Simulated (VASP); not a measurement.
# TaRu (P4/mmm) in VASP: notebook

The runs below take TaRu through single point, with PBEsol.

All numbers are computed with VASP 6.6.1; they aren't measurements. Logs are shortened: lines on timing, memory, paths and dates and some standing lists are left out, and cuts for length are marked.

## 1. The cell of the first run

The structure is tetragonal, space group P4/mmm (No. 123). Conventional cell: a = 3.103 Å, b = 3.103 Å, c = 2.700 Å, α = 90.00°, β = 90.00°, γ = 90.00°. Around Ta (site symmetry 4/mmm) lie 8 Ru at 2.58 Å and 2 Ta at 2.70 Å. Around Ru (site symmetry 4/mmm) lie 8 Ta at 2.58 Å and 2 Ru at 2.70 Å.

## 2. Single point, PBEsol (volume 13.000 Å^3 an atom, c/a of the conventional cell 0.8702)

INCAR reads:

```
SYSTEM = TaRu
ALGO     = Fast           ! electronic algorithm
EDIFF    = 1E-6           ! SCF threshold, eV
ENCUT    = 520            ! plane-wave cutoff, eV
GGA      = PS             ! functional
ISIF     = 2              ! what is computed and relaxed
ISMEAR   = 0              ! smearing method
LASPH    = .True.         ! aspherical terms in the spheres
LCHARG   = .True.         ! write CHGCAR
LELF     = .True.         ! ELF
LREAL    = .False.        ! projectors in reciprocal space
LVHAR    = .True.       
LWAVE    = .False.        ! write WAVECAR
NBANDS   = 20             ! bands
NELM     = 80             ! most SCF steps
PREC     = Accurate       ! precision mode
SIGMA    = 0.15           ! smearing width, eV
```

KPOINTS reads:

```
k-points
0
Gamma
  16 16 16
  0 0 0
```

POSCAR reads:

```
TaRu
1.0
    3.1030212973      0.0000000000      0.0000000000
    0.0000000000      3.1030212973      0.0000000000
    0.0000000000      0.0000000000      2.7002491329
Ta Ru
1 1
Direct
    0.5000000000      0.5000000000      0.5000000000
    0.0000000000      0.0000000000      0.0000000000
```

Potentials or basis: VASP PAW PBE potentials, release 64 (Ta_pv, Ru_pv).

Started as:

```bash
$ cat potpaw_PBE.64/Ta_pv/POTCAR potpaw_PBE.64/Ru_pv/POTCAR > POTCAR
$ mpirun -np 1 vasp_std > vasp.out
```

OUTCAR:

```text
SYSTEM = TaRu
   EDIFF = 1E-6
   ENCUT = 520
   GGA = PS
   ISIF = 2
   ISMEAR = 0
   LASPH = .True.
   LREAL = .False.
   NELM = 80
   PREC = Accurate

 ion  position               nearest neighbor table
   1  0.500  0.500  0.500-   2 2.58   2 2.58   2 2.58   2 2.58   2 2.58   2 2.58   2 2.58   2 2.58

   2  0.000  0.000  0.000-   1 2.58   1 2.58   1 2.58   1 2.58   1 2.58   1 2.58   1 2.58   1 2.58

  LATTYP: Found a simple tetragonal cell.
 ALAT       =     3.1030212973
 C/A-ratio  =     0.8702000000

  Lattice vectors:

 A1 = (   3.1030212973,   0.0000000000,   0.0000000000)
 A2 = (   0.0000000000,   3.1030212973,   0.0000000000)
 A3 = (   0.0000000000,   0.0000000000,   2.7002491329)

Analysis of symmetry for initial positions (statically):
=====================================================================
 Subroutine PRICEL returns:
 Original cell was already a primitive cell.

 Routine SETGRP: Setting up the symmetry group for a
 simple tetragonal supercell.

 Subroutine GETGRP returns: Found 16 space group operations
 (whereof 16 operations were pure point group operations)
 out of a pool of 16 trial point group operations.

The static configuration has the point symmetry D_4h.

Analysis of symmetry for dynamics (positions and initial velocities):
=====================================================================
 Subroutine PRICEL returns:
 Original cell was already a primitive cell.

 Routine SETGRP: Setting up the symmetry group for a
 simple tetragonal supercell.

 Subroutine GETGRP returns: Found 16 space group operations
 (whereof 16 operations were pure point group operations)
 out of a pool of 16 trial point group operations.

The dynamic configuration has the point symmetry D_4h.

 Subroutine INISYM returns: Found 16 space group operations
 (whereof 16 operations are pure point group operations),
 and found     1 'primitive' translations

----------------------------------------------------------------------------------------

                                     Primitive cell

  volume of cell :      26.0000

  direct lattice vectors                    reciprocal lattice vectors
     3.103021297  0.000000000  0.000000000     0.322266560  0.000000000  0.000000000
     0.000000000  3.103021297  0.000000000     0.000000000  0.322266560  0.000000000
     0.000000000  0.000000000  2.700249133     0.000000000  0.000000000  0.370336199

  length of vectors
     3.103021297  3.103021297  2.700249133     0.322266560  0.322266560  0.370336199

  position of ions in fractional coordinates (direct lattice)
     0.500000000  0.500000000  0.500000000
     0.000000000  0.000000000  0.000000000

  ion indices of the primitive-cell ions
   primitive index   ion index
                 1           1
                 2           2

----------------------------------------------------------------------------------------

 KPOINTS: k-points

Automatic generation of k-mesh.
 Grid dimensions read from file:
 generate k-points for:   16   16   16

 Generating k-lattice:

  Cartesian coordinates                     Fractional coordinates (reciprocal lattice)
     0.020141660  0.000000000  0.000000000     0.062500000  0.000000000  0.000000000
     0.000000000  0.020141660  0.000000000     0.000000000  0.062500000  0.000000000
     0.000000000  0.000000000  0.023146012     0.000000000  0.000000000  0.062500000

  Length of vectors
     0.020141660  0.020141660  0.023146012

  Shift w.r.t. Gamma in fractional coordinates (k-lattice)
     0.000000000  0.000000000  0.000000000

 Subroutine IBZKPT returns following result:
 ===========================================

 Found    405 irreducible k-points:

 Following reciprocal coordinates:
            Coordinates               Weight
  0.000000  0.000000  0.000000      1.000000
  0.062500  0.000000  0.000000      4.000000
  0.125000  0.000000  0.000000      4.000000
  0.187500  0.000000  0.000000      4.000000
  0.250000  0.000000  0.000000      4.000000
  0.312500  0.000000  0.000000      4.000000
[... 16 lines left out ...]
  0.437500  0.125000  0.000000      8.000000
  0.500000  0.125000  0.000000      4.000000
 [... further k-points ...]
   k-points           NKPTS =    405   k-points in BZ     NKDIM =    405   number of bands    NBANDS=     20
   number of dos      NEDOS =    301   number of ions     NIONS =      2
   total plane-waves  NPLWV =  11520
   dimension x,y,z NGX =    24 NGY =   24 NGZ =   20
   dimension x,y,z NGXF=    48 NGYF=   48 NGZF=   40
   ions per type =               1   1
   NGX,Y,Z   is equivalent  to a cutoff of  12.86, 12.86, 12.31 a.u.
   NGXF,Y,Z  is equivalent  to a cutoff of  25.72, 25.72, 24.63 a.u.
 SYSTEM =  TaRu
   PREC   = accura    normal or accurate (medium, high low for compatibility)
   ISTART =      0    job   : 0-new  1-cont  2-samecut
   ICHARG =      2    charge: 1-file 2-atom 10-const
   ISPIN  =      1    spin polarized calculation?
   LNONCOLLINEAR =      F non collinear calculations
   LSORBIT =      F    spin-orbit coupling
   LASPH  =      T    aspherical Exc in radial PAW
   ENCUT  =  520.0 eV  38.22 Ry    6.18 a.u.   5.77  5.77  5.02*2*pi/ulx,y,z
   NELM   =     80;   NELMIN=  2; NELMDL= -5     # of ELM steps
   EDIFF  = 0.1E-05   stopping-criterion for ELM
   LREAL  =      F    real-space projection
   EDIFFG = 0.1E-04   stopping-criterion for IOM
   NSW    =      0    number of steps for IOM
   IBRION =     -1    ionic relax: 0-MD 1-quasi-New 2-CG
   NFREE  =      0    steps in history (QN), initial steepest desc. (CG)
   ISIF   =      2    stress and relaxation
   ISYM   =      2    0-nonsym 1-usesym 2-fastsym
   POTIM  = 0.5000    time-step for ionic-motion
   TEBEG  =    0.0;   TEEND  =   0.0 temperature during run
   PSTRESS=    0.0 pullay stress
   NELECT =      25.0000    total number of electrons
   NUPDOWN=      -1.0000    fix difference up-down
   EMIN   =  10.00;   EMAX   =-10.00  energy-range for DOS
   EFERMI =   0.00;   METHOD = LEGACY
   ISMEAR =     0;   SIGMA  =   0.15  broadening in eV -4-tet -1-fermi 0-gaus
   EFERMI_NEDOS =   21; number of points for ismear=-14 and -15
   IALGO  =     68    algorithm
   IMIX   =      4    mixing-type and parameters
     AMIX     =   0.40;   BMIX     =  1.00
     AMIX_MAG =   1.60;   BMIX_MAG =  1.00
  volume/ion in A,a.u.               =      13.00        87.73
  Fermi-wavevector in a.u.,A,eV,Ry     =   1.615835  3.053486 35.523767  2.610923
  Thomas-Fermi vector in A             =   2.710519
   LORBIT       =      0    0 simple, 1 ext, 2 COOP (PROOUT), +10 PAW based schemes
   GGA     = PS    functional components
   LHFCALC =     F    Hartree Fock is set to
   AEXX    =    0.0000 exact exchange contribution
   IVDW    =     0    specifies the selected vdW correction
   LEPSILON=     F    determine dielectric tensor
   LRPA    =     F    only Hartree local field effects (RPA)
 non-spin polarized calculation
 RMM-DIIS sequential band-by-band and
 Gauss-broadening in eV      SIGMA  =   0.15
  energy-cutoff  :      520.00
  volume of cell :       26.00
 maximum number of plane-waves:       728
 NGX is ok and might be reduce to    24
   NGX = 11   NGY = 11   NGZ = 11

 number of electron      25.0000008 magnetization

 Free energy of the ion-electron system (eV)
  ---------------------------------------------------
  ext. energy  EPLUGINS =         0.00000000
  ---------------------------------------------------
  free energy    TOTEN  =       -22.20918196 eV

  energy without entropy =      -22.18998391  energy(sigma->0) =      -22.19958294

 E-fermi :  11.8116     XC(G=0): -14.5189

 val. band max:       11.8037956807   @ k =   0.5000   0.0000   0.2500
 cond. band min:      11.8172402547   @ k =   0.5000   0.4375   0.2500
 fundamental gap:      0.0134445740
 Fermi energy:        11.8115863588

 k-point     1 :       0.0000    0.0000    0.0000
  band No.  band energies     occupation
      1     -31.3998      2.00000
      2     -31.3998      2.00000
      3     -30.9935      2.00000
      4     -22.5043      2.00000
      5     -22.5043      2.00000
      6     -22.0055      2.00000
[... 12 lines left out ...]
     19      20.6144      0.00000
     20      24.7087      0.00000

 k-point     2 :       0.0625    0.0000    0.0000
  band No.  band energies     occupation
      1     -31.4038      2.00000
      2     -31.3979      2.00000
      3     -30.9925      2.00000
      4     -22.5253      2.00000
      5     -22.5070      2.00000
      6     -22.0061      2.00000
[... 12 lines left out ...]
     19      21.2901      0.00000
     20      24.9895      0.00000

 k-point     3 :       0.1250    0.0000    0.0000
  band No.  band energies     occupation
      1     -31.4154      2.00000
      2     -31.3926      2.00000
      3     -30.9895      2.00000
      4     -22.5846      2.00000
      5     -22.5148      2.00000
      6     -22.0080      2.00000
[... 12 lines left out ...]
     19      22.3246      0.00000
     20      22.6380      0.00000

 k-point     4 :       0.1875    0.0000    0.0000
  band No.  band energies     occupation
      1     -31.4326      2.00000
      2     -31.3846      2.00000
      3     -30.9851      2.00000
      4     -22.6724      2.00000
      5     -22.5264      2.00000
      6     -22.0107      2.00000
[... 12 lines left out ...]
     19      22.3244      0.00000
     20      24.1768      0.00000

 k-point     5 :       0.2500    0.0000    0.0000
  band No.  band energies     occupation
      1     -31.4527      2.00000
      2     -31.3751      2.00000
      3     -30.9799      2.00000
      4     -22.7744      2.00000
      5     -22.5402      2.00000
      6     -22.0140      2.00000
[... 12 lines left out ...]
     19      22.3245      0.00000
     20      25.7698      0.00000

 k-point     6 :       0.3125    0.0000    0.0000
  band No.  band energies     occupation
      1     -31.4727      2.00000
      2     -31.3657      2.00000
      3     -30.9746      2.00000
      4     -22.8749      2.00000
      5     -22.5541      2.00000
      6     -22.0173      2.00000
[... 12 lines left out ...]
     19      22.3245      0.00000
     20      27.3337      0.00000

 k-point     7 :       0.3750    0.0000    0.0000
  band No.  band energies     occupation
      1     -31.4896      2.00000
      2     -31.3576      2.00000
      3     -30.9701      2.00000
      4     -22.9589      2.00000
      5     -22.5658      2.00000
      6     -22.0201      2.00000
[... 12 lines left out ...]
     19      22.3244      0.00000
     20      25.7047      0.00000
[... 277 lines left out ...]
 k-point    20 :       0.2500    0.1250    0.0000
  band No.  band energies     occupation
      1     -31.4619      2.00000
      2     -31.3926      2.00000
      3     -30.9768      2.00000
      4     -22.7763      2.00000
      5     -22.5829      2.00000
      6     -22.0123      2.00000
[... 12 lines left out ...]
     19      22.3234      0.00000
     20      24.6363      0.00000

 k-point    21 :       0.3125    0.1250    0.0000
  band No.  band energies     occupation
      1     -31.4824      2.00000
      2     -31.3897      2.00000
      3     -30.9719      2.00000
      4     -22.8622      2.00000
      5     -22.5940      2.00000
      6     -22.0139      2.00000
[... 12 lines left out ...]
     19      22.3239      0.00000
     20      25.7913      0.00000

 k-point    22 :       0.3750    0.1250    0.0000
  band No.  band energies     occupation
      1     -31.4999      2.00000
      2     -31.3871      2.00000
      3     -30.9678      2.00000
      4     -22.9345      2.00000
      5     -22.6029      2.00000
      6     -22.0153      2.00000
[... 12 lines left out ...]
     19      22.3239      0.00000
     20      26.5713      0.00000

 k-point    23 :       0.4375    0.1250    0.0000
  band No.  band energies     occupation
      1     -31.5116      2.00000
      2     -31.3854      2.00000
      3     -30.9650      2.00000
      4     -22.9825      2.00000
      5     -22.6088      2.00000
      6     -22.0163      2.00000
[... 12 lines left out ...]
     19      22.3239      0.00000
     20      26.9042      0.00000

 k-point    24 :       0.5000    0.1250    0.0000
  band No.  band energies     occupation
      1     -31.5157      2.00000
      2     -31.3848      2.00000
      3     -30.9641      2.00000
      4     -22.9992      2.00000
      5     -22.6108      2.00000
      6     -22.0166      2.00000
[... 12 lines left out ...]
     19      22.3239      0.00000
     20      26.9514      0.00000

 [... further k-points ...]
[... 5 lines left out ...]
  --------------------------------------------------------------------------------------
  -------------------------------------------------------------------------------------
  Total        9.9740192      9.9740192     14.3474445      0.0000000     -0.0000000     -0.0000000
  in kB      614.6210564    614.6210564    884.1211656      0.0000000     -0.0000000     -0.0000000
  external PRESSURE =     704.4544262 kB  Pullay stress =       0.0000000 kB

 VOLUME and BASIS-vectors are now :
 -----------------------------------------------------------------------------
  energy-cutoff  :      520.00
  volume of cell :       26.00
      direct lattice vectors                 reciprocal lattice vectors
     3.103021297  0.000000000  0.000000000     0.322266560  0.000000000  0.000000000
     0.000000000  3.103021297  0.000000000     0.000000000  0.322266560  0.000000000
     0.000000000  0.000000000  2.700249133     0.000000000  0.000000000  0.370336199

 POSITION                                       TOTAL-FORCE (eV/Angst)
 -----------------------------------------------------------------------------------
      1.55151      1.55151      1.35012         0.000000      0.000000      0.000000
      0.00000      0.00000      0.00000         0.000000      0.000000      0.000000
 -----------------------------------------------------------------------------------
    total drift:                                0.000000      0.000000     -0.000000

  FREE ENERGIE OF THE ION-ELECTRON SYSTEM (eV)
  ---------------------------------------------------
  free  energy   TOTEN  =       -22.2091819590 eV

  energy  without entropy=      -22.1899839111  energy(sigma->0) =      -22.19958294
```

It took 2.5 min on 1 thread of Intel Xeon Platinum 8259CL at 2.50GHz (Skylake/Cascade Lake), shared host; peak memory 0.31 GiB.

Results:

| Item | Value |
| --- | --- |
| Free energy | -22.2092 eV |
| Pressure | 70.4 GPa |
| Band gap on the k mesh | none (metal or under the smearing width) |

Levels at points of the mesh, in eV from the Fermi level:
```csv
k point,band 10,band 11,band 12,band 13,band 14,band 15
"(0.00, 0.00, 0.00)",-3.75,-1.84,-1.84,0.05,2.73,5.84
"(0.50, 0.00, 0.00)",-3.37,-2.73,-1.61,-0.85,-0.23,0.95
"(0.50, 0.50, 0.00)",-3.42,-0.87,-0.59,0.42,0.79,0.79
"(0.00, 0.00, 0.50)",-3.17,-3.17,-2.49,-1.79,-0.97,-0.97
"(0.50, 0.00, 0.50)",-5.49,-0.34,2.12,2.30,2.31,2.87
"(0.50, 0.50, 0.50)",-3.82,-3.48,-2.39,-0.31,0.67,5.10
```

Caveat: the pressure on the cell as given is tens of GPa; the PAW data sets were made with another functional, which shifts forces and pressure a little. Spin-orbit coupling is left out, which matters for the levels of Ta.

(Continued in part 2 of 2.)
